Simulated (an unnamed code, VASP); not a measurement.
**KTaO3: VASP beside the unnamed code**

Wanted: the spread between two codes on one cell, functional and k mesh. The cell is taken from a series of VASP runs on this material, whose earlier steps may have relaxed, scaled or displaced it; both programs get it as it stands.

Method: plane waves, with VASP 6.6.1 beside it; relaxation of cell and atoms at LDA, in the unnamed code.

## 1. The structure

It takes space group Pm-3m (No. 221, cubic). The conventional cell has a = 3.960 Å, b = 3.960 Å, c = 3.960 Å, α = 90.00°, β = 90.00°, γ = 90.00°. Nearest to Ta lie 6 O at 1.98 Å. Nearest to K lie 12 O at 2.80 Å. Nearest to O lie 2 Ta at 1.98 Å and 4 K at 2.80 Å. Farther neighbours and most contacts between anions are not listed.

## 2. The unnamed code: relaxation of cell and atoms, LDA

The unnamed code runs on its default PAW (the set named soft_2) files.

The relaxed volume is the usual yardstick between codes: its relative difference is about their pressure difference at one cell divided by the bulk modulus.

input.yaml

```yaml
crystal:
  lattice:
    - [3.9596743521, 0.0, 0.0]
    - [0.0, 3.9596743521, 0.0]
    - [0.0, 0.0, 3.9596743521]
  atoms:
    - { symbol: Ta, position: [0.0, 0.0, 0.0] }
    - { symbol: K, position: [0.5, 0.5, 0.5] }
    - { symbol: O, position: [0.0, 0.0, 0.5] }
    - { symbol: O, position: [0.0, 0.5, 0.0] }
    - { symbol: O, position: [0.5, 0.0, 0.0] }
hamiltonian:
  xc: lda
  pseudopotentials: { kind: paw }
kpoints:
  mp_grid: { grid: [6, 6, 6] }
scf:
  occupations: { method: gaussian, width: 0.03 }
relax:
  f_tol: 0.01
  max_steps: 60
  cell: { stress_tol: 0.05 }
output:
  forces: true
  stress: true
  write_density: true
  write_potential: true
  elf: true
  volumetric_format: npy
```

Launch:

```
$ dft run input.yaml --threads 4 --pin off --max-ram 9216MiB --backend cpu --events-out ev --progress --plain --runs-dir out
```

Numbers of over 12 decimals in the logs are rounded to 6 here.

The program printed:

```text
Engine: dft, x86_64-unknown-linux-gnu
Pseudopotentials: kind: paw
Pseudopotential: Ta, paw, valence charge 13, recommended cutoff 420 eV (normal), Ta.paw
Pseudopotential: K, paw, valence charge 9, recommended cutoff 420 eV (normal), K.paw
Pseudopotential: O, paw, valence charge 6, recommended cutoff 420 eV (normal), O.paw
Functional definition: SPW92
  exchange = slater_x
  correlation = pw_c
Crystal: 5 atoms, lattice volume = 62.084 Å³
Basis set: ecut = 420 eV, 1213 PW (Γ)
Bands: 25, of which v1, the nominal top of the filled ones, is band 20 counted from 1 (19 counted from 0)
Symmetry: 48 space group operations
Space group: Pm-3m (ITA 221), of the structure as read, at distance tolerance 4.0e-5 Å
k-points: 20 of 216
Non-local potential: Ta, projectors of the file, l = 0: 3, l = 1: 2, l = 2: 2, l = 3: 1
Non-local potential: K, projectors of the file, l = 0: 3, l = 1: 2, l = 2: 2
Non-local potential: O, projectors of the file, l = 0: 2, l = 1: 2, l = 2: 1
PAW form: soft (Blöchl's): semilocal exchange-correlation on the pseudo side does not see the compensation charge
PAW frozen core: Ta, regenerated for the run's functional, and the local potential with it (the file was generated under x = pbe(κ = 0.804, μ = 0.219515), c = pbe(β = 0.066725))
PAW frozen core: K, regenerated for the run's functional, and the local potential with it (the file was generated under x = pbe(κ = 0.804, μ = 0.219515), c = pbe(β = 0.066725))
PAW frozen core: O, regenerated for the run's functional, and the local potential with it (the file was generated under x = pbe(κ = 0.804, μ = 0.219515), c = pbe(β = 0.066725))
PAW one-centre angular grid: Ta, 590 points (default); XC on 64 Gauss nodes
PAW one-centre angular grid: K, 110 points (default); XC on 64 Gauss nodes
PAW one-centre angular grid: O, 110 points (default); XC on 64 Gauss nodes
Initial density: superposition of atomic densities (neutral atoms: chi_scale 0, normalization atom), corrected by the library's trained network
Initial wavefunctions: pseudopotential atomic-orbital guess
Functional: x = slater, c = lda
SCF iter   1: F=—  HF=-12851.076433 eV  |F-HF|=—  |Δ(HF+E_count)|=         —  Δρ=1.98e-2  dr2=2.29e-1  ethr=1.77e-3  ⟨swp⟩=6.6  Hψ=2493  notcnv=0
preconditioner: auto → Resta (q_TF=auto, 2.536 Å⁻¹)  ε∞=4.9  [insulator: Δε(μ)=1.787 eV  Ē_g=13.088 eV  σ=0.030 eV  W_gap=1.00  n_scr=18 (ndim 8)  ℏωp=25.8 eV  f_vac=0.012  D(μ)=0.00/eV (n_scr^D=0)  ε∞_Penn≈4.9]
SCF iter   2: F=—  HF=-12851.026403 eV  |F-HF|=—  |Δ(HF+E_count)|=   5.00e-2  Δρ=6.67e-3  dr2=1.38e-2  ethr=5.72e-4  ⟨swp⟩=2.1  Hψ=936  notcnv=0  defer=20
SCF iter   3: F=—  HF=-12851.022816 eV  |F-HF|=—  |Δ(HF+E_count)|=   3.59e-3  Δρ=2.56e-3  dr2=2.20e-3  ethr=3.46e-5  ⟨swp⟩=2.0  Hψ=835  notcnv=0  defer=20
SCF iter   4: F=—  HF=-12851.022201 eV  |F-HF|=—  |Δ(HF+E_count)|=   6.14e-4  Δρ=3.35e-4  dr2=5.31e-5  ethr=5.50e-6  ⟨swp⟩=2.2  Hψ=601  notcnv=0  defer=20
SCF iter   5: F=—  HF=-12851.022205 eV  |F-HF|=—  |Δ(HF+E_count)|=   4.03e-6  Δρ=5.38e-5  dr2=2.02e-6  ethr=1.33e-7  ⟨swp⟩=2.0  Hψ=745  notcnv=0  defer=20
SCF iter   6: F=—  HF=-12851.022206 eV  |F-HF|=—  |Δ(HF+E_count)|=   3.20e-7  Δρ=1.13e-5  dr2=1.29e-7  ethr=5.05e-9  ⟨swp⟩=2.1  Hψ=681  notcnv=0  defer=20
SCF iter   7: F=-12851.022206 eV  HF=-12851.022206 eV  |F-HF|=3.58e-10  |Δ(HF+E_count)|=  7.57e-10  Δρ=2.46e-6  dr2=3.10e-9  ethr=2.50e-10  ⟨swp⟩=7.8  Hψ=2892  notcnv=0
SCF 1 converged in 7 iterations: F = -12851.022206 eV  dr2 = 3.10e-9
  greatest PAW one-centre occupation: 1.000 electrons in one spin orbital (limit 2), on the Ta atom at site 0 (counted from 0), in its partial waves of l = 0
relax step   1: F+E_penalty+E_count = -12851.02220576 eV  Δ(F+E_penalty+E_count) = +0.000e0 eV  max|allowed force component| = 9.140e-29 eV/Å  Δτ_max = 0.0000 Å  P = -1.258 GPa  Ω = 62.084 Å³  (7 SCF iters, dr2 threshold 1.00e-7 eV, accepted)
[...]
relax step   2: F+E_penalty+E_count = -12851.02558988 eV  Δ(F+E_penalty+E_count) = -3.384e-3 eV  max|allowed force component| = 4.273e-30 eV/Å  Δτ_max = 0.0000 Å  P = +0.320 GPa  Ω = 61.647 Å³  energy of the carried Pulay correction = +2.093e-3 eV  (5 SCF iters, dr2 threshold 5.00e-7 eV, accepted)
[...]
relax step   3: F+E_penalty+E_count = -12851.02525400 eV  Δ(F+E_penalty+E_count) = +3.359e-4 eV  max|allowed force component| = 8.309e-30 eV/Å  Δτ_max = 0.0000 Å  P = -0.002 GPa  Ω = 61.735 Å³  energy of the carried Pulay correction = +1.670e-3 eV  (4 SCF iters, dr2 threshold 2.56e-7 eV, accepted)
[...]
relax step   4: F+E_penalty+E_count = -12851.02350248 eV  Δ(F+E_penalty+E_count) = +1.752e-3 eV  max|allowed force component| = 2.314e-30 eV/Å  Δτ_max = 0.0000 Å  P = -0.046 GPa  Ω = 61.735 Å³  stress off target by 4.57e-2 GPa  SCF on the basis re-selected at this cell (its energy is not comparable with the rows above)  (5 SCF iters)
basis re-selected at this cell: Δ(F+E_penalty+E_count) = +1.752e-3 eV, ΔP = -0.043 GPa vs the last step (what re-selecting the basis moved, of the pressure what is left beyond the Pulay correction that the steps carried, after the strain that the cell walked since its last selection, with what the two solves' SCF thresholds leave and, on support functions, any second-order correction that the steps lacked; it is no m [...]
SCF converged after 5 iterations
Free energy (F): -12851.023502 eV
Harris-Foulkes:  -12851.023502 eV  (|F-HF|=1.82e-12)
Internal energy: -12851.023502 eV  (E = F + TS)
E sigma→0 (E₀):  -12851.023502 eV
Fermi energy:    9.840575 eV
--- Per-component energies (eV) ---
  E_band       = -248.689817
  E_kinetic    = 1143.919782
  E_local      = -2194.398607  (includes V_loc(G=0)·N_el)
  E_nonlocal   = 185.306144
  E_hartree    = 762.385763
  E_xc         = -568.269685
  E_vxc        = -648.529825  (∫ρ·V_xc dr)
  E_paw        = -9333.708052  (= ΣΔE_a)
  E_vpaw       = -259.766394  (= ΣTr[D̂ρ^β])
  E_aug_tail   = 0.007477  (compensation charges beyond the density's cutoff)
  E_ewald      = -2847.073492
  E_core_change = 0.807167  (= ΣΔE_core)
  E_smearing   = -0.000000  (= −TS)
  E_closure    = 0.000000  (closes the sum)
  Σ components = -12851.023502   (vs F -12851.023502, Δ=0.00e0)
--- Forces (eV/Å), atoms counted from 1 ---
  atom   1  Ta     0.00000000    -0.00000000     0.00000000
  atom   2  K     -0.00000000    -0.00000000     0.00000000
  atom   3  O      0.00000000     0.00000000     0.00000000
  atom   4  O      0.00000000    -0.00000000     0.00000000
  atom   5  O     -0.00000000    -0.00000000     0.00000000
  max |Σ_I F_I| component: 1.04e-29 eV/Å
--- Stress (GPa, compression-positive) ---
       -0.045699       0.000000       0.000000
        0.000000      -0.045699       0.000000
       -0.000000       0.000000      -0.045699
  P = ⅓ Tr σ = -0.0457 GPa (-0.457 kbar)
--- Band table (eV; the first three rows and the last of 20) ---
  k-point 0: bands = [... 16 lower, 7.6662, 8.1777, 8.1777, 8.1777, 10.9045, 10.9045, 10.9045, 15.3714, ... 1 higher]
  k-point 1: bands = [... 16 lower, 7.4591, 7.5294, 8.0578, 8.0578, 10.9472, 11.7496, 11.7496, 15.8457, ... 1 higher]
  k-point 2: bands = [... 16 lower, 6.7727, 7.2750, 7.9697, 7.9697, 11.0359, 13.1993, 13.1993, 15.9470, ... 1 higher]
  k-point 19: bands = [... 16 lower, 4.7616, 8.7767, 8.7767, 8.7767, 15.4542, 15.4542, 15.4542, 17.5905, ... 1 higher]
--- Relaxed structure (3 steps of the walk, 3 accepted, 1 SCFs on fresh bases) ---
  F+E_penalty+E_count = -12851.02350248 eV   max|allowed force component| = 2.314e-30 eV/Å   (the final SCF, on the basis selected at the relaxed cell)
  cell:  # Å, volume = 61.7351 Å³
    - [3.952248, 0, 0]
    - [0, 3.952248, 0]
    - [0, 0, 3.952248]
  atoms:
    - { symbol: Ta, position: [0, 0, 0] }
    - { symbol: K, position: [0.5, 0.5, 0.5] }
    - { symbol: O, position: [0, 0, 0.5] }
    - { symbol: O, position: [0, 0.5, 0] }
    - { symbol: O, position: [0.5, 0, 0] }
```

Wall time 2.2 s (4 threads of Intel Xeon 6975P-C (Granite Rapids), shared host); peak memory 0.42 GiB; 5 s of CPU time.

## 3. VASP: relaxation of cell and atoms, LDA

The same cell, functional (in two slightly different forms), mesh and smearing now go to VASP, with its own data sets and cutoff.

Lines of VASP's logs that name or quote its potential files are left out.

INCAR

```
SYSTEM = KTaO3
PREC = Accurate
ENCUT = 520
EDIFF = 1E-06
NELM = 100
ISMEAR = 0
SIGMA = 0.03
LREAL = .FALSE.
ALGO = Normal
GGA = CA
NBANDS = 25
LORBIT = 11
LWAVE = .FALSE.
LCHARG = .FALSE.
KPAR = 4
IBRION = 2
NSW = 50
ISIF = 3
EDIFFG = -0.004
```

POSCAR

```
KTaO3
1.0
    3.9596743521      0.0000000000      0.0000000000
    0.0000000000      3.9596743521      0.0000000000
    0.0000000000      0.0000000000      3.9596743521
Ta K O
1 1 3
Direct
    0.0000000000      0.0000000000      0.0000000000
    0.5000000000      0.5000000000      0.5000000000
    0.0000000000      0.0000000000      0.5000000000
    0.0000000000      0.5000000000      0.0000000000
    0.5000000000      0.0000000000      0.0000000000
```

KPOINTS

```
Automatic mesh
0
Gamma
6 6 6
0 0 0
```

PAW data sets: Ta_pv, K_sv and O (LDA family, release 64).

Launch:

```
$ mpirun -np 4 vasp_std
```

The program printed:

```text
[banner, memory and clock lines left out]
running    4 mpi-ranks, on    1 nodes
 distrk:  each k-point on    1 cores,    4 groups
 distr:  one band on    1 cores,    1 groups

 POSCAR found type information on POSCAR TaK O
 POSCAR found :  3 types and       5 ions
 LDA part: xc-table for (Slater(with rela. corr.)+CA(PZ))
 , standard interpolation
 POSCAR, INCAR and KPOINTS ok, starting setup
 FFT: planning ... GRIDC
 FFT: planning ... GRID_SOFT
 FFT: planning ... GRID
 WAVECAR not read
 entering main loop
       N       E                     dE             d eps       ncg     rms          rms(c)
DAV:   1     0.329955624404E+03    0.32996E+03   -0.20907E+04  1000   0.154E+03
DAV:   2    -0.333962326089E+02   -0.36335E+03   -0.35360E+03  1172   0.441E+02
DAV:   3    -0.528010241809E+02   -0.19405E+02   -0.19341E+02  1479   0.982E+01
DAV:   4    -0.533018874029E+02   -0.50086E+00   -0.49985E+00  1599   0.114E+01
DAV:   5    -0.533061412457E+02   -0.42538E-02   -0.42524E-02  1373   0.961E-01    0.353E+01
DAV:   6    -0.453859100230E+02    0.79202E+01   -0.38377E+01  1250   0.425E+01    0.142E+01
DAV:   7    -0.451581294692E+02    0.22778E+00   -0.22395E+00  1330   0.963E+00    0.936E+00
DAV:   8    -0.450686307787E+02    0.89499E-01   -0.35853E-01  1276   0.499E+00    0.180E+00
DAV:   9    -0.450590631126E+02    0.95677E-02   -0.28373E-02  1288   0.130E+00    0.238E-01
DAV:  10    -0.450579387547E+02    0.11244E-02   -0.92639E-03  1371   0.655E-01    0.960E-02
DAV:  11    -0.450578755001E+02    0.63255E-04   -0.78844E-04  1386   0.193E-01    0.310E-02
DAV:  12    -0.450578773545E+02   -0.18544E-05   -0.27693E-05  1491   0.402E-02    0.670E-03
DAV:  13    -0.450578768592E+02    0.49529E-06   -0.24621E-06  1094   0.121E-02
   1 F= -.45057877E+02 E0= -.45057877E+02  d E =-.450579E+02
 curvature:   0.00 expect dE= 0.000E+00 dE for cont linesearch  0.000E+00
 trial: gam= 0.00000 g(F)=  0.000E+00 g(S)=  0.186E-04 ort = 0.000E+00 (trialstep = 0.100E+01)
 search vector abs. value=  0.186E-04
 bond charge predicted
       N       E                     dE             d eps       ncg     rms          rms(c)
DAV:   1    -0.450579857212E+02   -0.10837E-03   -0.32493E-03  1222   0.531E-01    0.101E-01
DAV:   2    -0.450578908663E+02    0.94855E-04   -0.32654E-04  1209   0.128E-01    0.451E-02
DAV:   3    -0.450578720319E+02    0.18834E-04   -0.33554E-05  1337   0.550E-02    0.175E-02
DAV:   4    -0.450578701763E+02    0.18556E-05   -0.12336E-05  1434   0.213E-02    0.100E-02
DAV:   5    -0.450578703271E+02   -0.15077E-06   -0.53197E-07   898   0.541E-03
   2 F= -.45057870E+02 E0= -.45057870E+02  d E =0.653211E-05
 trial-energy change:    0.000007  1 .order    0.000003   -0.000019    0.000026
 step:   0.4222(harm=  0.4222)  dis= 0.00000  next Energy=   -45.057881 (dE=-0.393E-05)
 bond charge predicted
       N       E                     dE             d eps       ncg     rms          rms(c)
DAV:   1    -0.450579178254E+02   -0.47649E-04   -0.11119E-03  1124   0.310E-01    0.579E-02
DAV:   2    -0.450578865899E+02    0.31236E-04   -0.11004E-04  1171   0.746E-02    0.262E-02
DAV:   3    -0.450578802665E+02    0.63234E-05   -0.11067E-05  1295   0.316E-02    0.978E-03
DAV:   4    -0.450578796141E+02    0.65243E-06   -0.39523E-06  1236   0.122E-02
   3 F= -.45057880E+02 E0= -.45057880E+02  d E =-.275484E-05
 curvature:  -0.21 expect dE=-0.173E-06 dE for cont linesearch -0.173E-06
 trial: gam= 0.00000 g(F)=  0.363E-65 g(S)=  0.820E-06 ort =-0.391E-05 (trialstep = 0.884E+00)
 search vector abs. value=  0.820E-06
 reached required accuracy - stopping structural energy minimisation
```

(Continued in part 2 of 2.)

[Lines on the potential files, build, host, timing and source positions are cut from VASP's logs without a mark.]

[Logs are printed without paths, hosts, clocks, repeated set-up lines and the standing remarks that a program may print on its own settings, such as how far it seeks lower states.]

[Hosts, paths, dates, database ids (printed as entryN), source tags and the programs' standing remarks are cut or masked in the printed files.]
